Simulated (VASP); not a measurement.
# CuPd (Pm-3m) in VASP: single point with r2SCAN

Aim: the single point of CuPd with r2SCAN.

Program: VASP 6.6.1. These are calculated values, not measurements. Logs are shortened: lines on timing, memory, paths and dates and some standing lists are left out, and cuts for length are marked.

### 1 The structure

Symmetry: Pm-3m, No. 221, cubic system. Conventional cell: a = 2.980 Å, b = 2.980 Å, c = 2.980 Å, α = 90.00°, β = 90.00°, γ = 90.00°. Around Cu (site symmetry m-3m) lie 8 Pd at 2.58 Å. Pd (site symmetry m-3m) is surrounded by 8 Cu at 2.58 Å.

### 2 Single point, r2SCAN

The input, POSCAR:

```
CuPd
1.0
    2.9798362822      0.0000000000      0.0000000000
    0.0000000000      2.9798362822      0.0000000000
    0.0000000000      0.0000000000      2.9798362822
Cu Pd
1 1
Direct
    0.0000000000      0.0000000000      0.0000000000
    0.5000000000      0.5000000000      0.5000000000
```

The input, INCAR.step1:

```
PREC     = Accurate       # precision mode
ENCUT    = 520            # plane-wave cutoff, eV
ISMEAR   = 0              # smearing method
SIGMA    = 0.1            # smearing width, eV
LREAL    = F              # projectors in reciprocal space
LASPH    = T              # aspherical terms in the spheres
NELM     = 80             # most SCF steps
NBANDS   = 18             # bands
GGA      = PE             # functional
ALGO     = Normal         # electronic algorithm
EDIFF    = 1E-4           # SCF threshold, eV
LWAVE    = T              # write WAVECAR
LCHARG   = F              # write CHGCAR
```

The input, INCAR.step2:

```
PREC     = Accurate       # precision mode
ENCUT    = 520            # plane-wave cutoff, eV
EDIFF    = 1E-6           # SCF threshold, eV
ISMEAR   = 0              # smearing method
SIGMA    = 0.1            # smearing width, eV
LREAL    = F              # projectors in reciprocal space
LASPH    = T              # aspherical terms in the spheres
NELM     = 80             # most SCF steps
ALGO     = Normal         # electronic algorithm
ISIF     = 2              # what is computed and relaxed
LWAVE    = F              # write WAVECAR
LCHARG   = F              # write CHGCAR
METAGGA  = R2SCAN         # meta-GGA
LMIXTAU  = T            
NBANDS   = 18             # bands
ISTART   = 1
```

The input, KPOINTS:

```
Automatic mesh
0
Gamma
  14 14 14
```

Potentials or basis: VASP PAW PBE potentials, release 64 (Cu, Pd).

On the command line:

```console
> cat potpaw_PBE.64/Cu/POTCAR potpaw_PBE.64/Pd/POTCAR > POTCAR
> cp INCAR.step1 INCAR
> mpirun -np 1 vasp_std > vasp.out
> cp INCAR.step2 INCAR
> mpirun -np 1 vasp_std > vasp.out
```

OUTCAR:

```text
PREC = Accurate
   ENCUT = 520
   EDIFF = 1E-6
   ISMEAR = 0
   LREAL = F
   LASPH = T
   NELM = 80
   ISIF = 2
   METAGGA = R2SCAN
   ISTART = 1

 ion  position               nearest neighbor table
   1  0.000  0.000  0.000-   2 2.58   2 2.58   2 2.58   2 2.58   2 2.58   2 2.58   2 2.58   2 2.58

   2  0.500  0.500  0.500-   1 2.58   1 2.58   1 2.58   1 2.58   1 2.58   1 2.58   1 2.58   1 2.58

  LATTYP: Found a simple cubic cell.
 ALAT       =     2.9798362822

  Lattice vectors:

 A1 = (   2.9798362822,   0.0000000000,   0.0000000000)
 A2 = (   0.0000000000,   2.9798362822,   0.0000000000)
 A3 = (   0.0000000000,   0.0000000000,   2.9798362822)

Analysis of symmetry for initial positions (statically):
=====================================================================
 Subroutine PRICEL returns:
 Original cell was already a primitive cell.

 Routine SETGRP: Setting up the symmetry group for a
 simple cubic supercell.

 Subroutine GETGRP returns: Found 48 space group operations
 (whereof 48 operations were pure point group operations)
 out of a pool of 48 trial point group operations.

The static configuration has the point symmetry O_h .

Analysis of symmetry for dynamics (positions and initial velocities):
=====================================================================
 Subroutine PRICEL returns:
 Original cell was already a primitive cell.

 Routine SETGRP: Setting up the symmetry group for a
 simple cubic supercell.

 Subroutine GETGRP returns: Found 48 space group operations
 (whereof 48 operations were pure point group operations)
 out of a pool of 48 trial point group operations.

The dynamic configuration has the point symmetry O_h .

 Subroutine INISYM returns: Found 48 space group operations
 (whereof 48 operations are pure point group operations),
 and found     1 'primitive' translations

----------------------------------------------------------------------------------------

                                     Primitive cell

  volume of cell :      26.4592

  direct lattice vectors                    reciprocal lattice vectors
     2.979836282  0.000000000  0.000000000     0.335588907  0.000000000  0.000000000
     0.000000000  2.979836282  0.000000000     0.000000000  0.335588907  0.000000000
     0.000000000  0.000000000  2.979836282     0.000000000  0.000000000  0.335588907

  length of vectors
     2.979836282  2.979836282  2.979836282     0.335588907  0.335588907  0.335588907

  position of ions in fractional coordinates (direct lattice)
     0.000000000  0.000000000  0.000000000
     0.500000000  0.500000000  0.500000000

  ion indices of the primitive-cell ions
   primitive index   ion index
                 1           1
                 2           2

----------------------------------------------------------------------------------------

 KPOINTS: Automatic mesh

Automatic generation of k-mesh.
 Grid dimensions read from file:
 generate k-points for:   14   14   14

 Generating k-lattice:

  Cartesian coordinates                     Fractional coordinates (reciprocal lattice)
     0.023970636  0.000000000  0.000000000     0.071428571  0.000000000  0.000000000
     0.000000000  0.023970636  0.000000000     0.000000000  0.071428571  0.000000000
     0.000000000  0.000000000  0.023970636     0.000000000  0.000000000  0.071428571

  Length of vectors
     0.023970636  0.023970636  0.023970636

  Shift w.r.t. Gamma in fractional coordinates (k-lattice)
     0.000000000  0.000000000  0.000000000

 Subroutine IBZKPT returns following result:
 ===========================================

 Found    120 irreducible k-points:

 Following reciprocal coordinates:
            Coordinates               Weight
  0.000000  0.000000  0.000000      1.000000
  0.071429  0.000000  0.000000      6.000000
  0.142857  0.000000  0.000000      6.000000
  0.214286  0.000000  0.000000      6.000000
  0.285714  0.000000  0.000000      6.000000
  0.357143  0.000000  0.000000      6.000000
[... 16 lines left out ...]
  0.285714  0.214286  0.000000     24.000000
  0.357143  0.214286  0.000000     24.000000
 [... further k-points ...]
   k-points           NKPTS =    120   k-points in BZ     NKDIM =    120   number of bands    NBANDS=     18
   number of dos      NEDOS =    301   number of ions     NIONS =      2
   total plane-waves  NPLWV =  13824
   dimension x,y,z NGX =    24 NGY =   24 NGZ =   24
   dimension x,y,z NGXF=    48 NGYF=   48 NGZF=   48
   ions per type =               1   1
   NGX,Y,Z   is equivalent  to a cutoff of  13.39, 13.39, 13.39 a.u.
   NGXF,Y,Z  is equivalent  to a cutoff of  26.78, 26.78, 26.78 a.u.
 SYSTEM =  unknown system
   PREC   = accura    normal or accurate (medium, high low for compatibility)
   ISTART =      1    job   : 0-new  1-cont  2-samecut
   ICHARG =      0    charge: 1-file 2-atom 10-const
   ISPIN  =      1    spin polarized calculation?
   LNONCOLLINEAR =      F non collinear calculations
   LSORBIT =      F    spin-orbit coupling
   LASPH  =      T    aspherical Exc in radial PAW
   ENCUT  =  520.0 eV  38.22 Ry    6.18 a.u.   5.54  5.54  5.54*2*pi/ulx,y,z
   NELM   =     80;   NELMIN=  2; NELMDL=  0     # of ELM steps
   EDIFF  = 0.1E-05   stopping-criterion for ELM
   LREAL  =      F    real-space projection
   EDIFFG = 0.1E-04   stopping-criterion for IOM
   NSW    =      0    number of steps for IOM
   IBRION =     -1    ionic relax: 0-MD 1-quasi-New 2-CG
   NFREE  =      0    steps in history (QN), initial steepest desc. (CG)
   ISIF   =      2    stress and relaxation
   ISYM   =      2    0-nonsym 1-usesym 2-fastsym
   POTIM  = 0.5000    time-step for ionic-motion
   TEBEG  =    0.0;   TEEND  =   0.0 temperature during run
   PSTRESS=    0.0 pullay stress
   NELECT =      21.0000    total number of electrons
   NUPDOWN=      -1.0000    fix difference up-down
   EMIN   =  10.00;   EMAX   =-10.00  energy-range for DOS
   EFERMI =   0.00;   METHOD = LEGACY
   ISMEAR =     0;   SIGMA  =   0.10  broadening in eV -4-tet -1-fermi 0-gaus
   EFERMI_NEDOS =   21; number of points for ismear=-14 and -15
   IALGO  =     38    algorithm
   IMIX   =      4    mixing-type and parameters
     AMIX     =   0.40;   BMIX     =  1.00
     AMIX_MAG =   1.60;   BMIX_MAG =  1.00
  volume/ion in A,a.u.               =      13.23        89.28
  Fermi-wavevector in a.u.,A,eV,Ry     =   1.515731  2.864317 31.258584  2.297441
  Thomas-Fermi vector in A             =   2.625216
   LORBIT       =      0    0 simple, 1 ext, 2 COOP (PROOUT), +10 PAW based schemes
   METAGGA = R2SCAN    functional components
   LHFCALC =     F    Hartree Fock is set to
   AEXX    =    0.0000 exact exchange contribution
   IVDW    =     0    specifies the selected vdW correction
   LEPSILON=     F    determine dielectric tensor
   LRPA    =     F    only Hartree local field effects (RPA)
 non-spin polarized calculation
 Gauss-broadening in eV      SIGMA  =   0.10
  energy-cutoff  :      520.00
  volume of cell :       26.46
 maximum number of plane-waves:       739
 NGX is ok and might be reduce to    24
   NGX = 11   NGY = 11   NGZ = 11

 number of electron      21.0000026 magnetization

 Free energy of the ion-electron system (eV)
  ---------------------------------------------------
  ext. energy  EPLUGINS =         0.00000000
  ---------------------------------------------------
  free energy    TOTEN  =       -34.03873984 eV

  energy without entropy =      -34.03312216  energy(sigma->0) =      -34.03593100

 E-fermi :   8.2691     XC(G=0): -13.9470

 val. band max:        8.2634421938   @ k =   0.5000   0.4286   0.0000
 cond. band min:       8.2702874272   @ k =   0.5000   0.2143   0.0000
 fundamental gap:      0.0068452335
 Fermi energy:         8.2690644227

 k-point     1 :       0.0000    0.0000    0.0000
  band No.  band energies     occupation
      1       0.3484      2.00000
      2       3.5763      2.00000
      3       3.5763      2.00000
      4       5.7752      2.00000
      5       5.7752      2.00000
      6       5.7752      2.00000
[... 10 lines left out ...]
     17      26.2593      0.00000
     18      31.3864      0.00000

 k-point     2 :       0.0714    0.0000    0.0000
  band No.  band energies     occupation
      1       0.4511      2.00000
      2       3.6170      2.00000
      3       3.6293      2.00000
      4       5.7741      2.00000
      5       5.7741      2.00000
      6       5.8017      2.00000
[... 10 lines left out ...]
     17      26.7455      0.00000
     18      31.3867      0.00000

 k-point     3 :       0.1429    0.0000    0.0000
  band No.  band energies     occupation
      1       0.7534      2.00000
      2       3.7369      2.00000
      3       3.7784      2.00000
      4       5.7736      2.00000
      5       5.7736      2.00000
      6       5.8798      2.00000
[... 10 lines left out ...]
     17      28.4271      0.00000
     18      30.7577      0.00000

 k-point     4 :       0.2143    0.0000    0.0000
  band No.  band energies     occupation
      1       1.2379      2.00000
      2       3.9299      2.00000
      3       3.9933      2.00000
      4       5.7818      2.00000
      5       5.7818      2.00000
      6       6.0051      2.00000
[... 375 lines left out ...]
      4       5.3749      2.00000
      5       5.7144      2.00000
      6       6.4656      2.00000
[... 10 lines left out ...]
     17      29.0381      0.00000
     18      29.7773      0.00000

 k-point    23 :       0.2857    0.2143    0.0000
  band No.  band energies     occupation
      1       2.5052      2.00000
      2       4.1734      2.00000
      3       4.7795      2.00000
      4       5.2877      2.00000
      5       5.7648      2.00000
      6       6.1571      2.00000
[... 10 lines left out ...]
     17      28.7062      0.00000
     18      30.1782      0.00000

 k-point    24 :       0.3571    0.2143    0.0000
  band No.  band energies     occupation
      1       3.0136      2.00000
      2       4.1620      2.00000
      3       5.0686      2.00000
      4       5.2534      2.00000
      5       5.8504      2.00000
      6       5.8599      2.00000
[... 10 lines left out ...]
     17      28.1352      0.00000
     18      28.8266      0.00000

 [... further k-points ...]
[... 5 lines left out ...]
  --------------------------------------------------------------------------------------
  -------------------------------------------------------------------------------------
  Total        0.1245961      0.1245961      0.1245961     -0.0000000      0.0000000     -0.0000000
  in kB        7.5446277      7.5446277      7.5446277     -0.0000000      0.0000000     -0.0000000
  external PRESSURE =       7.5446277 kB  Pullay stress =       0.0000000 kB

 VOLUME and BASIS-vectors are now :
 -----------------------------------------------------------------------------
  energy-cutoff  :      520.00
  volume of cell :       26.46
      direct lattice vectors                 reciprocal lattice vectors
     2.979836282  0.000000000  0.000000000     0.335588907  0.000000000  0.000000000
     0.000000000  2.979836282  0.000000000     0.000000000  0.335588907  0.000000000
     0.000000000  0.000000000  2.979836282     0.000000000  0.000000000  0.335588907

 POSITION                                       TOTAL-FORCE (eV/Angst)
 -----------------------------------------------------------------------------------
      0.00000      0.00000      0.00000         0.000000      0.000000      0.000000
      1.48992      1.48992      1.48992         0.000000      0.000000      0.000000
 -----------------------------------------------------------------------------------
    total drift:                                0.000000      0.000000     -0.000000

  FREE ENERGIE OF THE ION-ELECTRON SYSTEM (eV)
  ---------------------------------------------------
  free  energy   TOTEN  =       -34.0387398412 eV

  energy  without entropy=      -34.0331221562  energy(sigma->0) =      -34.03593100
```

Wall time 60 s (1 thread of Intel Xeon 6975P-C (Granite Rapids), shared host); peak memory 0.18 GiB.

Results:

| Quantity | Value |
| --- | --- |
| Free energy | -34.0387 eV |
| Pressure | 0.8 GPa |
| Band gap on the k mesh | none (metal or under the smearing width) |

Levels at points of the mesh, in eV from the Fermi level:
| k point | band 9 | band 10 | band 11 | band 12 | band 13 | band 14 |
| --- | --- | --- | --- | --- | --- | --- |
| (0.00, 0.00, 0.00) | -0.13 | -0.13 | -0.13 | 9.56 | 9.56 | 9.56 |
| (0.50, 0.00, 0.00) | -1.63 | -1.05 | -0.59 | 1.24 | 15.25 | 16.81 |
| (0.50, 0.50, 0.00) | 0.02 | 0.02 | 1.04 | 1.04 | 7.25 | 7.33 |
| (0.50, 0.50, 0.50) | -0.19 | -0.19 | 7.02 | 8.39 | 8.39 | 8.39 |

Caveat: the PAW data sets were made with another functional, which shifts forces and pressure a little.
